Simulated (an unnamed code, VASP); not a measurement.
**Cross-check of GaP between VASP and the unnamed code**

One calculation is typed for both programs; each brings its own data sets. How far apart do they land? The cell is taken from a series of runs on this material, whose earlier steps may have relaxed, scaled, displaced or heated it; both programs get it as it stands.

Method: plane waves, with VASP 6.6.1 beside it; PBE, in the unnamed code.

### 1. The structure

It takes space group F-43m (No. 216, cubic). The conventional cell has a = 5.506 Å, b = 5.506 Å, c = 5.506 Å, α = 90.00°, β = 90.00°, γ = 90.00°. Nearest to Ga lie 4 P at 2.38 Å. Nearest to P lie 4 Ga at 2.38 Å. Farther neighbours are not listed.

### 2. The unnamed code: zone-centre phonons, PBE

The unnamed code runs on its default PAW (the set named soft_2) files.

Second derivatives magnify differences that forces hide, and they need a tight electronic threshold.

input.yaml reads:

```yaml
crystal:
  lattice:
    - [0.0, 2.7530369311, 2.7530369311]
    - [2.7530369311, 0.0, 2.7530369311]
    - [2.7530369311, 2.7530369311, 0.0]
  atoms:
    - { symbol: Ga, position: [0.0, 0.0, 0.0] }
    - { symbol: P, position: [0.25, 0.25, 0.25] }
kpoints:
  mp_grid: { grid: [8, 8, 8] }
hamiltonian:
  xc: pbe
scf:
  occupations: { method: fixed }
output:
  eigenvalues: true
phonons:
  method: dfpt
  dielectric: true
  rigid_motions: translations
  qmesh: [4, 4, 4]
  temperatures: { t_max: 1000, t_step: 50 }
  qpath:
    path:
      - [[0.0, 0.0, 0.0], [-0.5, -0.5, 0.0], [-0.375, -0.375, 0.25]]
      - [[-0.375, 0.0, 0.375], [0.0, 0.0, 0.0], [0.0, 0.0, 0.5], [-0.5, -0.25, 0.25], [-0.5, -0.5, 0.0]]
    npoints: 10
```

Started as:

```sh
$ dft run input.yaml --threads 2 --pin off --max-ram 5120MiB --backend cpu --events-out ev --progress --plain --runs-dir out
```

Numbers of over 12 decimals in the logs are rounded to 6 here.

The program printed:

```text
Warning: phonons: the dynamical matrix that this run interpolates holds no multipole term above the dipole-dipole one, and a site of this crystal is no centre of inversion, so its interpolated transverse optical and acoustic branches and sound speeds can stay off near Gamma, and the density of states and the thermodynamics with them. What a run solves at a wave vector of phonons.qpoints, Gamma apart, where the deck admits one, is free of this, and under fd what a larger phonons.supercell samples
Engine: dft, x86_64-unknown-linux-gnu
Pseudopotentials: kind: paw
Pseudopotential: Ga, paw, valence charge 13, recommended cutoff 420 eV (normal), Ga.paw
Pseudopotential: P, paw, valence charge 5, recommended cutoff 420 eV (normal), P.paw
Functional definition: PBE
  parameter kappa = 0.804
  parameter beta = 0.066725
  exchange = pbe_x(kappa = kappa, mu = beta*pi^2/3)
  correlation = pbe_c(beta = beta)
Crystal: 2 atoms, lattice volume = 41.732 Å³
Basis set: ecut = 420 eV, 869 PW (Γ), exchange–correlation on 54×54×54 points (8 copies of the dense FFT grid, shifted against one another)
Bands: 13, of which v1, the nominal top of the filled ones, is band 9 counted from 1 (8 counted from 0)
Symmetry: 24 space group operations
k-points: 95 of 512 (irreducible under 4 space group operations, time reversal used)
Non-local potential: Ga, projectors of the file, l = 0: 2, l = 1: 2, l = 2: 3, l = 3: 1
Non-local potential: P, projectors of the file, l = 0: 2, l = 1: 2, l = 2: 2
PAW form: soft (Blöchl's): semilocal exchange-correlation on the pseudo side does not see the compensation charge
PAW one-centre angular grid: Ga, 590 points (default); XC on 64 Gauss nodes
PAW one-centre angular grid: P, 110 points (default); XC on 64 Gauss nodes
Initial density: superposition of atomic densities (neutral atoms: chi_scale 0, normalization atom), corrected by the library's trained network
Initial wavefunctions: pseudopotential atomic-orbital guess
Functional: x = pbe(κ = 0.804, μ = 0.219515), c = pbe(β = 0.066725)
SCF iter   1: F=—  HF=-4539.558282 eV  |F-HF|=—  |Δ(HF+E_count)|=         —  Δρ=1.56e-3  dr2=1.43e-3  ethr=1.77e-3  ⟨swp⟩=5.0  Hψ=6519  notcnv=0  defer=172
preconditioner: auto → none  [insulator: Δε(μ)=1.573 eV  Ē_g=15.383 eV  n_scr=14 (ndim 8)  ℏωp=24.4 eV  f_vac=0.017  ε∞_Penn≈3.5]
SCF iter   2: F=—  HF=-4539.557506 eV  |F-HF|=—  |Δ(HF+E_count)|=   7.76e-4  Δρ=1.18e-3  dr2=4.30e-4  ethr=7.94e-6  ⟨swp⟩=2.8  Hψ=3196  notcnv=0  defer=188
SCF iter   3: F=—  HF=-4539.557339 eV  |F-HF|=—  |Δ(HF+E_count)|=   1.68e-4  Δρ=3.61e-4  dr2=5.18e-5  ethr=2.39e-6  ⟨swp⟩=2.0  Hψ=2294  notcnv=0  defer=176
SCF iter   4: F=—  HF=-4539.557387 eV  |F-HF|=—  |Δ(HF+E_count)|=   4.88e-5  Δρ=1.09e-4  dr2=3.80e-6  ethr=2.88e-7  ⟨swp⟩=3.0  Hψ=2281  notcnv=0  defer=168
SCF iter   5: F=—  HF=-4539.557393 eV  |F-HF|=—  |Δ(HF+E_count)|=   6.08e-6  Δρ=2.95e-5  dr2=3.57e-7  ethr=2.11e-8  ⟨swp⟩=2.0  Hψ=2079  notcnv=0  defer=152
SCF iter   6: F=—  HF=-4539.557393 eV  |F-HF|=—  |Δ(HF+E_count)|=   8.08e-7  Δρ=9.71e-6  dr2=2.41e-8  ethr=1.98e-9  ⟨swp⟩=2.0  Hψ=2090  notcnv=0  defer=153
SCF iter   7: F=—  HF=-4539.557393 eV  |F-HF|=—  |Δ(HF+E_count)|=   3.57e-8  Δρ=2.36e-6  dr2=1.11e-9  ethr=1.34e-10  ⟨swp⟩=2.1  Hψ=2063  notcnv=0  defer=154
SCF iter   8: F=-4539.557393 eV  HF=-4539.557393 eV  |F-HF|=5.00e-11  |Δ(HF+E_count)|=  7.77e-10  Δρ=4.67e-7  dr2=4.75e-11  ethr=1.00e-12  ⟨swp⟩=10.0  Hψ=9921  notcnv=0
SCF 1 converged in 8 iterations: F = -4539.557393 eV  dr2 = 4.75e-11
  greatest PAW one-centre occupation: 0.994 electrons in one spin orbital (limit 2), on the Ga atom at site 0 (counted from 0), in its partial waves of l = 2
DFPT response loops at Γ: preconditioner auto → none (the input reference at scf.mixing.eps_inf says where Resta's filter doesn't serve); β = 0.50; Broyden in place of MSR1
── the response to a field inside a basis, on 10×10×10 k-points: an SCF that follows is theirs, and a resumed run solves both again ──
Bands: 10, of which v1, the nominal top of the filled ones, is band 9 counted from 1 (8 counted from 0)
k-points: 110
Initial density: handed on by an earlier stage of this run
Initial wavefunctions: pseudopotential atomic-orbital guess (no wavefunctions were taken with the density)
Eigensolver: Dense (110 Hₖ)
SCF iter   1: F=—  HF=-4539.558502 eV  |F-HF|=—  |Δ(HF+E_count)|=         —  Δρ=1.84e-4  dr2=1.04e-5  ethr=1.00e-1
preconditioner: auto → none  [insulator: Δε(μ)=1.637 eV  Ē_g=13.056 eV  n_scr=14 (ndim 8)  ℏωp=24.4 eV  f_vac=0.011  ε∞_Penn≈4.5]
SCF iter   2: F=—  HF=-4539.558500 eV  |F-HF|=—  |Δ(HF+E_count)|=   2.38e-6  Δρ=1.38e-4  dr2=3.46e-6  ethr=5.76e-8
SCF iter   3: F=—  HF=-4539.558500 eV  |F-HF|=—  |Δ(HF+E_count)|=   8.41e-7  Δρ=1.62e-5  dr2=9.55e-8  ethr=1.92e-8
SCF iter   4: F=-4539.558500 eV  HF=-4539.558500 eV  |F-HF|=5.55e-8  |Δ(HF+E_count)|=   1.28e-7  Δρ=9.58e-6  dr2=3.81e-8  ethr=5.31e-10
SCF 1 converged in 4 iterations: F = -4539.558500 eV  dr2 = 3.81e-8
DFPT response loops at Γ: mixed as the last ones told, above
[...]
Internal energy: -4539.557393 eV  (E = F + TS)
E sigma→0 (E₀):  -4539.557393 eV
Fermi energy:    6.707060 eV
--- Per-component energies (eV) ---
  E_band       = -63.774042
  E_kinetic    = 185.374883
  E_local      = -2220.794372  (includes V_loc(G=0)·N_el)
  E_nonlocal   = 458.828529
  E_hartree    = 1025.292538
  E_xc         = -130.304211
  E_vxc        = -118.400834  (∫ρ·V_xc dr)
  E_paw        = -2558.558508  (= ΣΔE_a)
  E_vpaw       = -419.366839  (= ΣTr[D̂ρ^β])
  E_aug_tail   = -0.000085  (compensation charges beyond the density's cutoff)
  E_ewald      = -1299.396166
  E_smearing   = -0.000000  (= −TS)
  E_closure    = 0.000000  (closes the sum)
  Σ components = -4539.557393   (vs F -4539.557393, Δ=0.00e0)
--- Band table (eV; the first three rows and the last of 95) ---
  k-point 0: bands = [... 5 lower, -5.5602, 6.7071, 6.7071, 6.7071, 8.2854, 10.5991, 10.5991, 10.5991]
  k-point 1: bands = [... 5 lower, -5.3658, 5.0823, 6.4885, 6.4885, 8.9897, 10.9349, 10.9349, 11.1097]
  k-point 2: bands = [... 5 lower, -4.8155, 2.8976, 6.0731, 6.0731, 8.7582, 11.4307, 11.4307, 12.8997]
  k-point 94: bands = [... 5 lower, -2.6519, 0.2883, 3.2742, 3.4317, 11.4014, 11.4365, 12.7193, 12.8572]
--- Phonons (Γ-DFPT): 2 representative perturbations + reference, on 95 of 512 k-points (Σ response iterations 6) ---
  k mesh reduced under 4 symmetry operations, with k and −k counted as one. Each operation leaves every solved perturbation unchanged. A smaller set is not considered because the run solves the response to a homogeneous field
  ASR residual: 9.244e-5 → 0.000e0 eV/Å²; symmetrization residual: 3.241e-6 eV/Å²
  ASR residual per site (eV/Å²): 9.61e-6 9.24e-5
  Γ frequencies (cm⁻¹): 0.00 0.00 0.00 344.66 344.66 344.66
  ε∞ (high-frequency dielectric tensor):
       10.627663     0.000000    -0.000000
        0.000000    10.627663     0.000000
       -0.000000     0.000000    10.627663
  ε⁰ (static dielectric tensor: ions relaxed, cell fixed):
       12.861810     0.000000    -0.000000
        0.000000    12.861810    -0.000000
       -0.000000    -0.000000    12.861810
  ε⁰ − ε∞ (ionic part):
        2.234147     0.000000    -0.000000
        0.000000     2.234147    -0.000000
       -0.000000    -0.000000     2.234147
  softest optical mode at Γ: 344.66 cm⁻¹; the repairs (sum rule, projections) moved no ω² at Γ by more than (0.99 cm⁻¹)²
  Born effective charges Z* (e; rows j = field, columns β = displacement):
    site 0:
         2.19708    0.00000   -0.00000
        -0.00000    2.19708    0.00000
         0.00000    0.00000    2.19708
    site 1:
        -2.19708   -0.00000    0.00000
         0.00000   -2.19708   -0.00000
        -0.00000   -0.00000   -2.19708
  Z* charge neutrality: 2.190e-4 e pre-enforcement
  solved inside a basis spanned on kpoints, on 10×10×10 k-points transformed towards the longest dipole: ε∞ is read to err by 2.9e-2, Z* by 1.4e-2 e (field_mesh: kpoints solves on kpoints); Z* is corrected for what the basis lacks
  optical modes at Γ without the LO–TO term, one row a degenerate level:
      ω (cm⁻¹)  modes    IR ((D/Å)²/amu)
        344.66      3            15.5783
  optical modes at Γ + LO–TO along q̂ = [1.0000, 0.0000, 0.0000]:
      ω (cm⁻¹)  modes    IR ((D/Å)²/amu)
        344.66      2            10.3855
        379.16      1             5.1928
  optical modes at Γ + LO–TO along q̂ = [0.0000, 1.0000, 0.0000]:
      ω (cm⁻¹)  modes    IR ((D/Å)²/amu)
        344.66      2            10.3855
        379.16      1             5.1928
  optical modes at Γ + LO–TO along q̂ = [0.0000, 0.0000, 1.0000]:
      ω (cm⁻¹)  modes    IR ((D/Å)²/amu)
        344.66      2            10.3855
        379.16      1             5.1928
--- Phonons (arbitrary-q DFPT): 8 irreducible q on the 4×4×4 mesh ---
  q = [0.0000, 0.0000, 0.0000] (star 1, of the zone-centre solve; hermiticity 6.92e-7, symmetrization 9.80e-14): -0.00 0.00 0.00 344.66 344.66 344.66
  q = [0.0000, 0.0000, 0.2500] (star 8, 2 solved perturbations on 288 of 512 k-point pairs; hermiticity 2.94e-7, symmetrization 9.81e-13): 65.89 65.89 154.17 341.70 341.70 368.43
  q = [0.0000, 0.0000, -0.5000] (star 4, 2 solved perturbations on 150 of 512 k-point pairs; hermiticity 2.81e-7, symmetrization 5.05e-13): 80.08 80.08 224.40 341.58 341.58 351.66
  q = [0.0000, 0.2500, 0.2500] (star 6, 4 solved perturbations in 528 linear systems a pass and spin channel, the states on 164 of 512 k-point pairs; hermiticity 3.26e-7, symmetrization 1.57e-13): 87.52 87.52 158.72 339.76 339.76 370.23
  q = [0.0000, 0.2500, -0.5000] (star 24, 4 solved perturbations in 1600 linear systems a pass and spin channel, the states on 512 of 512 k-point pairs; hermiticity 3.59e-7, symmetrization 3.80e-13): 97.92 126.10 204.55 326.45 339.52 368.47
  q = [0.0000, 0.2500, -0.2500] (star 12, 4 solved perturbations in 904 linear systems a pass and spin channel, the states on 288 of 512 k-point pairs; hermiticity 2.44e-7, symmetrization 7.96e-14): 92.88 125.59 184.41 327.76 338.03 372.02
  q = [0.0000, -0.5000, -0.5000] (star 3, 4 solved perturbations in 308 linear systems a pass and spin channel, the states on 95 of 512 k-point pairs; hermiticity 3.81e-7, symmetrization 1.75e-13): 101.75 101.75 241.27 341.00 341.00 348.54
  q = [0.2500, -0.5000, -0.2500] (star 6, 4 solved perturbations in 502 linear systems a pass and spin channel, the states on 164 of 512 k-point pairs; hermiticity 1.96e-7, symmetrization 1.12e-13): 118.89 138.79 207.21 311.40 343.02 372.68
  sum rule: each row above includes the acoustic sum rule's correction from the zone centre's row sums; it moved no ω² by more than (0.90 cm⁻¹)²
  mesh force constants: q→R imaginary residual 1.71e-18; ASR residual 9.244e-5 → 0.000e0 eV/Å²; symmetrization residual 7.105e-15 eV/Å²
  interpolated dispersion: 63 rows × 6 modes
  density of states and harmonic sums: on the 20×20×20 q-mesh, interpolated from the force constants of a 4×4×4 supercell (with the dipole–dipole term)
  largest difference from the sums on the solved wave vectors: F 1.04e-2 eV, S 1.44e-5 and C_V 4.00e-6 eV/K
  zero-point energy: 0.088791 eV/cell   skipped modes (ω ≤ 0): 3   left out of the sums: 6.25e-5 of the cell's modes: C_V's classical limit lies that fraction below 3 k_B per atom; for a crystal, a wire or a layer, F and S can be off by more, and a phonons.interpolated_qmesh denser along its periods is the remedy for the sampling
[key lines of the parts left out:]
SCF converged after 8 iterations
Free energy (F): -4539.557393 eV
```

It took 1.8 min on 2 threads of Intel Xeon 6975P-C (Granite Rapids), shared host.

(Continued in part 2 of 2.)

[Lines on the potential files, build, host, timing and source positions are cut from VASP's logs without a mark.]

[Logs are printed without paths, hosts, clocks, repeated set-up lines and the standing remarks that a program may print on its own settings, such as how far it seeks lower states.]

[Hosts, paths, dates, database ids (printed as entryN), source tags and the programs' standing remarks are cut or masked in the printed files.]

[VASP runs that did not converge can be left out without a line of their own.]
